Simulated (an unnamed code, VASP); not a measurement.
**MnAu2 in two plane-wave programs**

One calculation is typed for both programs; each brings its own data sets and cutoff. How far apart do they land? The cell comes out of the VASP series on this material, whose earlier steps may have relaxed, scaled or displaced it; both programs get it as it stands.

Main program and level: unnamed code; plane waves, with VASP 6.6.1 beside it; relaxation of cell and atoms at PBEsol and relaxation of cell and atoms at LDA.

### Step 1. Starting point

It takes space group I4/mmm (No. 139, tetragonal). Conventional cell: a = 3.337 Å, b = 3.337 Å, c = 8.607 Å, α = 90.00°, β = 90.00°, γ = 90.00°. Nearest to Au lie 5 Mn at 2.74 to 2.92 Å and 5 Au at 2.77 to 2.81 Å. Nearest to Mn lie 10 Au at 2.74 to 2.92 Å. Farther neighbours are not listed.

### Step 2. The unnamed code: relaxation of cell and atoms, PBEsol

The unnamed code runs on its default PAW (the set named soft_2) files.

The relaxed volume is the usual yardstick between codes: its relative difference is about their pressure difference at one cell divided by the bulk modulus.

Contents of input.yaml:

```yaml
crystal:
  lattice:
    - [-1.6686666194, 1.6686666194, 4.3035025456]
    - [1.6686666194, -1.6686666194, 4.3035025456]
    - [1.6686666194, 1.6686666194, -4.3035025456]
  atoms:
    - { symbol: Au, position: [0.3391269458, 0.3391269458, 0.0] }
    - { symbol: Au, position: [0.6608730542, 0.6608730542, 0.0] }
    - { symbol: Mn, position: [0.0, 0.0, 0.0], spin: 4.0 }
hamiltonian:
  xc: pbesol
  pseudopotentials: { kind: paw }
magnetization:
  spin_polarized: true
kpoints:
  mp_grid: { grid: [14, 14, 14] }
scf:
  occupations: { method: methfessel_paxton, width: 0.15 }
relax:
  f_tol: 0.01
  max_steps: 60
  cell: { stress_tol: 0.05 }
output:
  forces: true
  stress: true
```

Launch:

```bash
$ dft run input.yaml --threads 4 --pin off --max-ram 9216MiB --backend cpu --events-out ev --progress --plain --runs-dir out
```

Numbers of over 12 decimals in the logs are rounded to 6 here.

What it wrote:

```text
basis.fft_grid_basis auto: the FFT boxes are laid along the combinations [[1, 0, 1], [0, 1, 1], [0, 0, 1]] of the cell's own vectors, 3.337, 3.337 and 4.908 Å long. The dense box has 24×24×36 points. Along the cell's own vectors, as sized, it would have 36×36×36, 2.25 times as many. Of the 16 symmetry operations that the crystal satisfies within crystal.symmetry.tolerance (time reversal apart; of a slab, those that k [...]
Engine: dft, aarch64-unknown-linux-gnu
Pseudopotentials: kind: paw
Pseudopotential: Au, paw, valence charge 19, recommended cutoff 420 eV (normal), Au.paw
Pseudopotential: Mn, paw, valence charge 15, recommended cutoff 420 eV (normal), Mn.paw
Functional definition: PBEsol
  exchange = pbesol_x
  correlation = pbesol_c
Crystal: 3 atoms, lattice volume = 47.932 Å³
Basis set: ecut = 420 eV, 931 PW (Γ), FFT grids on a1+a3, a2+a3, a3, exchange–correlation on 48×48×72 points (8 copies of the dense FFT grid, shifted against one another)
Bands: 35, of which v1, the nominal top of the filled ones, is band 27 counted from 1 (26 counted from 0)
Symmetry: 16 space group operations
Space group: I4/mmm (ITA 139), of the structure as read, at distance tolerance 3.6e-5 Å
Magnetic group: BNS 139.531 (UNI 1191), of the structure as read, at distance tolerance 3.6e-5 Å
k-points: 244 of 2744
Non-local potential: Au, projectors of the file, l = 0: 3, l = 1: 2, l = 2: 2, l = 3: 1
Non-local potential: Mn, projectors of the file, l = 0: 3, l = 1: 2, l = 2: 3, l = 3: 1
PAW form: soft (Blöchl's): semilocal exchange-correlation on the pseudo side does not see the compensation charge
PAW frozen core: Au, regenerated for the run's functional, and the local potential with it (the file was generated under x = pbe(κ = 0.804, μ = 0.219515), c = pbe(β = 0.066725))
PAW frozen core: Mn, regenerated for the run's functional, and the local potential with it (the file was generated under x = pbe(κ = 0.804, μ = 0.219515), c = pbe(β = 0.066725))
PAW one-centre angular grid: Au, 590 points (default); XC on 64 Gauss nodes
PAW one-centre angular grid: Mn, 590 points (default); XC on 64 Gauss nodes
Initial density: superposition of atomic densities (chi_scale 0.1, normalization cell, long waves kept (reshape's long-wave potential 0.00 eV rms))
Starting moments: Σ|m| = 4 μB on 1 of 3 sites
Initial wavefunctions: pseudopotential atomic-orbital guess
Functional: x = pbesol(κ = 0.804, μ = 0.123457), c = pbesol(β = 0.046)
SCF iter   1: F=—  HF=-29887.065480 eV  |F-HF|=—  |Δ(HF+E_count)|=         —  Δρ=1.12e-1 (↑9.99e-2 ↓1.12e-1)  dr2=3.41e1  dr2_m=6.37e-2  M=3.715 μB ∫|m|=3.876 μB  β_m=0.30  ethr=3.10e-3  ⟨swp⟩=5.1  Hψ=57304  notcnv=0  defer=60
Mixer restart at iter 1: flushing history
preconditioner: auto → Kerker (q_TF=auto, 2.774 Å⁻¹)  [metal: Δε(μ)=0.011 eV  Ē_g=9.192 eV  σ=0.150 eV  W_gap=0.04  n_scr=14 (ndim 8)  ℏωp=28.9 eV  f_vac=0.000  D(μ)=1.63/eV (n_scr^D=10)]
spin=Collinear: Kerker preconditioning applied to the charge; magnetization (m = ρ↑ − ρ↓) channel mixes plain (no charge-response kernel on spin).
SCF iter   2: F=—  HF=-29884.851808 eV  |F-HF|=—  |Δ(HF+E_count)|=    2.21e0  Δρ=5.67e-2 (↑4.60e-2 ↓5.67e-2)  dr2=9.85e0  dr2_m=2.16e-2  M=3.801 μB ∫|m|=3.982 μB  β_m=0.43  ethr=3.10e-3  ⟨swp⟩=3.0  Hψ=34827  notcnv=0  defer=1279
SCF iter   3: F=—  HF=-29883.304369 eV  |F-HF|=—  |Δ(HF+E_count)|=    1.55e0  Δρ=1.52e-2 (↑1.52e-2 ↓1.52e-2)  dr2=1.08e0  dr2_m=2.44e-3  M=3.846 μB ∫|m|=4.060 μB  β_m=0.53  ethr=3.10e-3  ⟨swp⟩=2.8  Hψ=30832  notcnv=0  defer=1267
SCF iter   4: F=—  HF=-29883.059919 eV  |F-HF|=—  |Δ(HF+E_count)|=   2.44e-1  Δρ=9.99e-3 (↑9.08e-3 ↓9.99e-3)  dr2=1.31e-1  dr2_m=1.51e-3  M=3.879 μB ∫|m|=4.112 μB  β_m=0.68  ethr=2.03e-3  ⟨swp⟩=2.1  Hψ=23181  notcnv=0  defer=1272
SCF iter   5: F=—  HF=-29883.116019 eV  |F-HF|=—  |Δ(HF+E_count)|=         —  Δρ=9.08e-3 (↑2.08e-3 ↓9.08e-3)  dr2=4.18e-2  dr2_m=9.27e-3  M=3.944 μB ∫|m|=4.188 μB  β_m=0.68  ethr=2.47e-4  ⟨swp⟩=2.6  Hψ=34849  notcnv=0  defer=1287
Mixer restart at iter 5: flushing history
SCF iter   6: F=—  HF=-29883.128660 eV  |F-HF|=—  |Δ(HF+E_count)|=   1.26e-2  Δρ=3.66e-3 (↑3.59e-3 ↓3.66e-3)  dr2=2.76e-3  dr2_m=5.05e-3  M=3.957 μB ∫|m|=4.202 μB  β_m=0.84  ethr=7.88e-5  ⟨swp⟩=2.0  Hψ=25088  notcnv=0  defer=1287
SCF iter   7: F=—  HF=-29883.127978 eV  |F-HF|=—  |Δ(HF+E_count)|=   6.82e-4  Δρ=1.78e-3 (↑1.78e-3 ↓1.45e-3)  dr2=5.19e-3  dr2_m=2.29e-5  M=3.956 μB ∫|m|=4.201 μB  β_m=0.76  ethr=5.21e-6  ⟨swp⟩=2.0  Hψ=29525  notcnv=0  defer=1276
SCF iter   8: F=—  HF=-29883.126749 eV  |F-HF|=—  |Δ(HF+E_count)|=   1.23e-3  Δρ=7.60e-4 (↑7.60e-4 ↓5.26e-4)  dr2=4.20e-4  dr2_m=9.52e-6  M=3.959 μB ∫|m|=4.206 μB  β_m=0.88  ethr=5.21e-6  ⟨swp⟩=2.0  Hψ=30337  notcnv=0  defer=1276
SCF iter   9: F=—  HF=-29883.126917 eV  |F-HF|=—  |Δ(HF+E_count)|=   1.68e-4  Δρ=2.51e-4 (↑2.51e-4 ↓1.97e-4)  dr2=8.33e-5  dr2_m=6.87e-7  M=3.958 μB ∫|m|=4.205 μB  β_m=0.94  ethr=7.93e-7  ⟨swp⟩=1.8  Hψ=22441  notcnv=0  defer=1276
SCF iter  10: F=—  HF=-29883.121373 eV  |F-HF|=—  |Δ(HF+E_count)|=         —  Δρ=1.53e-4 (↑9.88e-5 ↓1.53e-4)  dr2=6.12e-6  dr2_m=6.16e-6  M=3.960 μB ∫|m|=4.207 μB  β_m=0.94  ethr=1.57e-7  ⟨swp⟩=2.0  Hψ=23845  notcnv=0  defer=1276
Mixer restart at iter 10: flushing history
iteration 10: the input's own smearing fills from here on; a Gaussian of 0.15 eV has filled iterations ahead of it
SCF iter  11: F=—  HF=-29883.121374 eV  |F-HF|=—  |Δ(HF+E_count)|=   1.21e-6  S|Δr|=    0.00e0  Δρ=8.17e-5 (↑8.17e-5 ↓2.48e-5)  dr2=3.80e-6  dr2_m=6.77e-7  M=3.960 μB ∫|m|=4.207 μB  β_m=0.97  ethr=1.15e-8  ⟨swp⟩=2.0  Hψ=23298  notcnv=0  defer=1276
SCF iter  12: F=—  HF=-29883.121376 eV  |F-HF|=—  |Δ(HF+E_count)|=   1.21e-6  S|Δr|=    0.00e0  Δρ=8.08e-5 (↑8.08e-5 ↓7.06e-5)  dr2=9.78e-6  dr2_m=5.46e-8  M=3.960 μB ∫|m|=4.207 μB  β_m=0.72  ethr=7.16e-9  ⟨swp⟩=2.0  Hψ=27801  notcnv=0  defer=1276
SCF iter  13: F=—  HF=-29883.121374 eV  |F-HF|=—  |Δ(HF+E_count)|=   1.71e-6  S|Δr|=    0.00e0  Δρ=9.37e-6 (↑9.37e-6 ↓4.90e-6)  dr2=1.01e-7  dr2_m=4.70e-9  M=3.960 μB ∫|m|=4.207 μB  β_m=0.75  ethr=1.89e-10  ⟨swp⟩=3.0  Hψ=67202  notcnv=0
SCF iter  14: F=-29883.121374 eV  HF=-29883.121374 eV  |F-HF|=1.10e-8  |Δ(HF+E_count)|=   1.30e-8  S|Δr|=    0.00e0  Δρ=2.57e-6 (↑2.14e-6 ↓2.57e-6)  dr2=1.66e-8  dr2_m=1.25e-10  M=3.960 μB ∫|m|=4.207 μB  ethr=1.89e-10  ⟨swp⟩=3.0  Hψ=43945  notcnv=0
SCF 1 converged in 14 iterations: F = -29883.121374 eV  dr2 = 1.66e-8
  greatest PAW one-centre occupation: 1.002 electrons in one spin orbital (limit 2), on the Mn atom at site 2 (counted from 0), in its partial waves of l = 1
relax step   1: F+E_penalty+E_count = -29883.12137384 eV  Δ(F+E_penalty+E_count) = +0.000e0 eV  max|allowed force component| = 2.455e-3 eV/Å  Δτ_max = 0.0000 Å  P = +0.263 GPa  Ω = 47.932 Å³  (14 SCF iters, dr2 threshold 1.00e-7 eV, accepted)
[...]
relax step   2: F+E_penalty+E_count = -29883.12130205 eV  Δ(F+E_penalty+E_count) = +7.178e-5 eV  max|allowed force component| = 1.290e-2 eV/Å  Δτ_max = 0.0008 Å  P = -0.275 GPa  Ω = 48.102 Å³  energy of the carried Pulay correction = -5.748e-5 eV  (6 SCF iters, dr2 threshold 1.97e-7 eV, rejected (line search))
[...]
relax step   3: F+E_penalty+E_count = -29883.12141809 eV  Δ(F+E_penalty+E_count) = -4.425e-5 eV  max|allowed force component| = 1.558e-3 eV/Å  Δτ_max = 0.0001 Å  P = +0.011 GPa  Ω = 48.011 Å³  energy of the carried Pulay correction = -2.661e-5 eV  (9 SCF iters, accepted)
[...]
relax step   4: F+E_penalty+E_count = -29883.12144438 eV  Δ(F+E_penalty+E_count) = -2.629e-5 eV  max|allowed force component| = 1.560e-3 eV/Å  Δτ_max = 0.0000 Å  P = +0.011 GPa  Ω = 48.011 Å³  stress off target by 1.94e-2 GPa  SCF on the basis re-selected at this cell (its energy is not comparable with the rows above)  (4 SCF iters)
basis re-selected at this cell: Δ(F+E_penalty+E_count) = -2.629e-5 eV, ΔP = -0.000 GPa vs the last step (what re-selecting the basis moved, of the pressure what is left beyond the Pulay correction that the steps carried, after the strain that the cell walked since its last selection, with what the two solves' SCF thresholds leave and, on support functions, any second-order correction that the steps lacked; it is no m [...]
SCF converged after 4 iterations
Stability not checked: this state was not tested for a lower state beside it, because cold or Methfessel-Paxton smearing, or corrected tetrahedra, fill the levels in a way that the test cannot read (fill_not_monotonic; see scf.lower_state_search)
Magnetization: 3.9627 μB (28.4814 up, 24.5186 down)
Absolute magnetization: 4.2138 μB (∫|ρ↑−ρ↓|, with the PAW one-centre terms)
Spin contamination: 0.1724 ħ² per cell (⟨S²⟩ above its minimum at these occupations)
Per-site moments (μB) at R_I (Å): [(0.061720, 1.129256), (0.061720, 1.129256), (3.791838, 1.129256)]
Free energy (F): -29883.121444 eV
Harris-Foulkes:  -29883.121444 eV  (|F-HF|=1.09e-11)
Internal energy: -29883.120969 eV  (E = F + TS)
E sigma→0 (E₀):  -29883.121325 eV
Entropy (-TS):   -0.000476 eV (-0.159 meV/atom)
Fermi energy:    19.277482 eV
--- Per-component energies (eV) ---
  E_band       = -655.437948
  E_kinetic    = 1510.924205
  E_local      = -5271.229229  (includes V_loc(G=0)·N_el)
  E_nonlocal   = 401.821128
  E_hartree    = 2213.162091
  E_xc         = -565.900602
  E_vxc        = -694.119530  (∫ρ·V_xc dr)
  E_paw        = -20404.485922  (= ΣΔE_a)
  E_vpaw       = -1029.161151  (= ΣTr[D̂ρ^β])
  E_aug_tail   = 0.002747  (compensation charges beyond the density's cutoff)
  E_ewald      = -7768.203994
  E_core_change = 0.788608  (= ΣΔE_core)
  E_smearing   = -0.000476  (= −TS)
  E_closure    = -0.000000  (closes the sum)
  Σ components = -29883.121444   (vs F -29883.121444, Δ=0.00e0)
--- Forces (eV/Å), atoms counted from 1 ---
  atom   1  Au     0.00000000     0.00000000    -0.00156024
  atom   2  Au    -0.00000000    -0.00000000     0.00156024
  atom   3  Mn    -0.00000000     0.00000000     0.00000000
  max |Σ_I F_I| component: 8.67e-19 eV/Å
--- Stress (GPa, compression-positive) ---
        0.019385       0.000000       0.000000
        0.000000       0.019385       0.000000
        0.000000       0.000000      -0.005316
  P = ⅓ Tr σ = 0.0112 GPa (0.112 kbar)
--- Relaxed structure (3 steps of the walk, 2 accepted, 1 SCFs on fresh bases) ---
  F+E_penalty+E_count = -29883.12144438 eV   max|allowed force component| = 1.560e-3 eV/Å   (the final SCF, on the basis selected at the relaxed cell)
  cell:  # Å, volume = 48.0105 Å³
    - [-1.669812, 1.669812, 4.304687]
    - [1.669812, -1.669812, 4.304687]
    - [1.669812, 1.669812, -4.304687]
  atoms:
    - { symbol: Au, position: [0.339144, 0.339144, 0] }
    - { symbol: Au, position: [0.660856, 0.660856, 0] }
    - { symbol: Mn, position: [0, 0, 0] }
```

Run time: 44 s. Hardware: 4 threads of Arm Neoverse V1, shared host; peak memory 0.81 GiB.

(Part 1 of 2 ends here.)

[Lines on the potential files, build, host, timing and source positions are cut from VASP's logs without a mark.]

[Logs are printed without paths, hosts, clocks, repeated set-up lines and the standing remarks that a program may print on its own settings, such as how far it seeks lower states.]

[Hosts, paths, dates, database ids (printed as entryN), source tags and the programs' standing remarks are cut or masked in the printed files.]
